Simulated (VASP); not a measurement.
A run of VASP 6.6.1 is set up as follows.

Contents of INCAR:

```
SYSTEM = Rb8Tl4Ir4F23
PREC = Accurate ; ENCUT = 520
EDIFF = 1E-7 ; ISMEAR = -1
SIGMA = 0.05 ; LREAL = Auto
LASPH = .TRUE. ; NELM = 100
ALGO = Fast ; ISIF = 2
LWAVE = .FALSE. ; LCHARG = .TRUE.
GGA = PE ; LELF = .TRUE.
LVHAR = .TRUE. ; NBANDS = 186
```

Contents of KPOINTS:

```
Automatic mesh
0
G
  1 1 1
  0 0 0
```

POSCAR

```
Rb8Tl4Ir4F23
1.0
    9.2540160000      0.0000000000      0.0000000000
    0.0000000000      9.2540160000      0.0000000000
    0.0000000000      0.0000000000      9.2540160000
Rb Tl Ir F
8 4 4 23
Direct
    0.7414078385      0.7439580826      0.7680233101
    0.2317048079      0.2171057409      0.2608813298
    0.2327854199      0.2299001860      0.7750148692
    0.7570767113      0.7240099866      0.2535980054
    0.2462822627      0.7604698328      0.2160467412
    0.7455790005      0.2573369227      0.7158405605
    0.7474268469      0.2622537069      0.2203583828
    0.2348493886      0.7579087825      0.7463678472
    0.5023656756      0.4805373148      0.5224758635
   -0.0099848541      0.0089582728      0.5093248164
   -0.0025826625      0.5062991030     -0.0100280786
    0.4962710244     -0.0109682110     -0.0006483672
   -0.0177112294      0.0101145276      0.0210287080
    0.4870750169      0.4915703625      0.0062783553
    0.4800186211      0.0007564283      0.4982809626
    0.0029284583      0.5018253697      0.4857026398
    0.2343955316      0.4498371302      0.5252098116
    0.4192125884      0.5009932985      0.2569262902
    0.7760090322      0.5299753102      0.4888472205
    0.4847733136      0.2187158527      0.4986483706
    0.4806021515      0.7779757459      0.4939369026
    0.7056936145      0.0156256484      0.4995128601
    0.0181110558      0.0015884995      0.2383289590
    0.2512854959     -0.0067754367      0.5035651548
    0.0153879137      0.7493179178      0.4854216807
   -0.0278905937      0.2903820352      0.4727244906
   -0.0189863514      0.0140803733      0.7944334654
    0.7322658617      0.4579093012     -0.0071320387
   -0.0197103614      0.5145657842      0.6964327704
    0.2657765018      0.5309370548     -0.0362004993
   -0.0141452100      0.2248213100      0.0322886842
   -0.0357250301      0.7942389553     -0.0040198763
    0.0555434527      0.4989725542      0.2768527740
    0.2052190098      0.0047222741     -0.0197860043
    0.4761068060      0.0458179454      0.7271221489
    0.7620151078     -0.0013183465      0.0630861239
    0.5347624210      0.7018574422      0.0420033853
    0.4509393543      0.2629344924     -0.0115301292
    0.4440018258     -0.0171060867      0.2865566690
```

Potentials or basis: VASP PAW PBE potentials, release 64 (Rb_sv, Tl_d, Ir, F).

The run is started by

```bash
$ cat potpaw_PBE.64/Rb_sv/POTCAR potpaw_PBE.64/Tl_d/POTCAR potpaw_PBE.64/Ir/POTCAR potpaw_PBE.64/F/POTCAR > POTCAR
$ mpirun -np 1 vasp_gam > vasp.out
```

(1) Estimate the band gap on the k mesh.

(2) Estimate the largest force.

## Answers

(1) none (metal or under the smearing width).

(2) 2.125 eV/Å.

Caveat: an odd number of electrons without spin polarisation forces a metal; a magnetic or distorted state may lie lower.

Time and hardware: the PBE single point behind this (39 atoms in its input) took 3.9 min of wall time on one MPI rank of AMD EPYC 9R45 (Zen 5). The host was shared, so the time is rough.
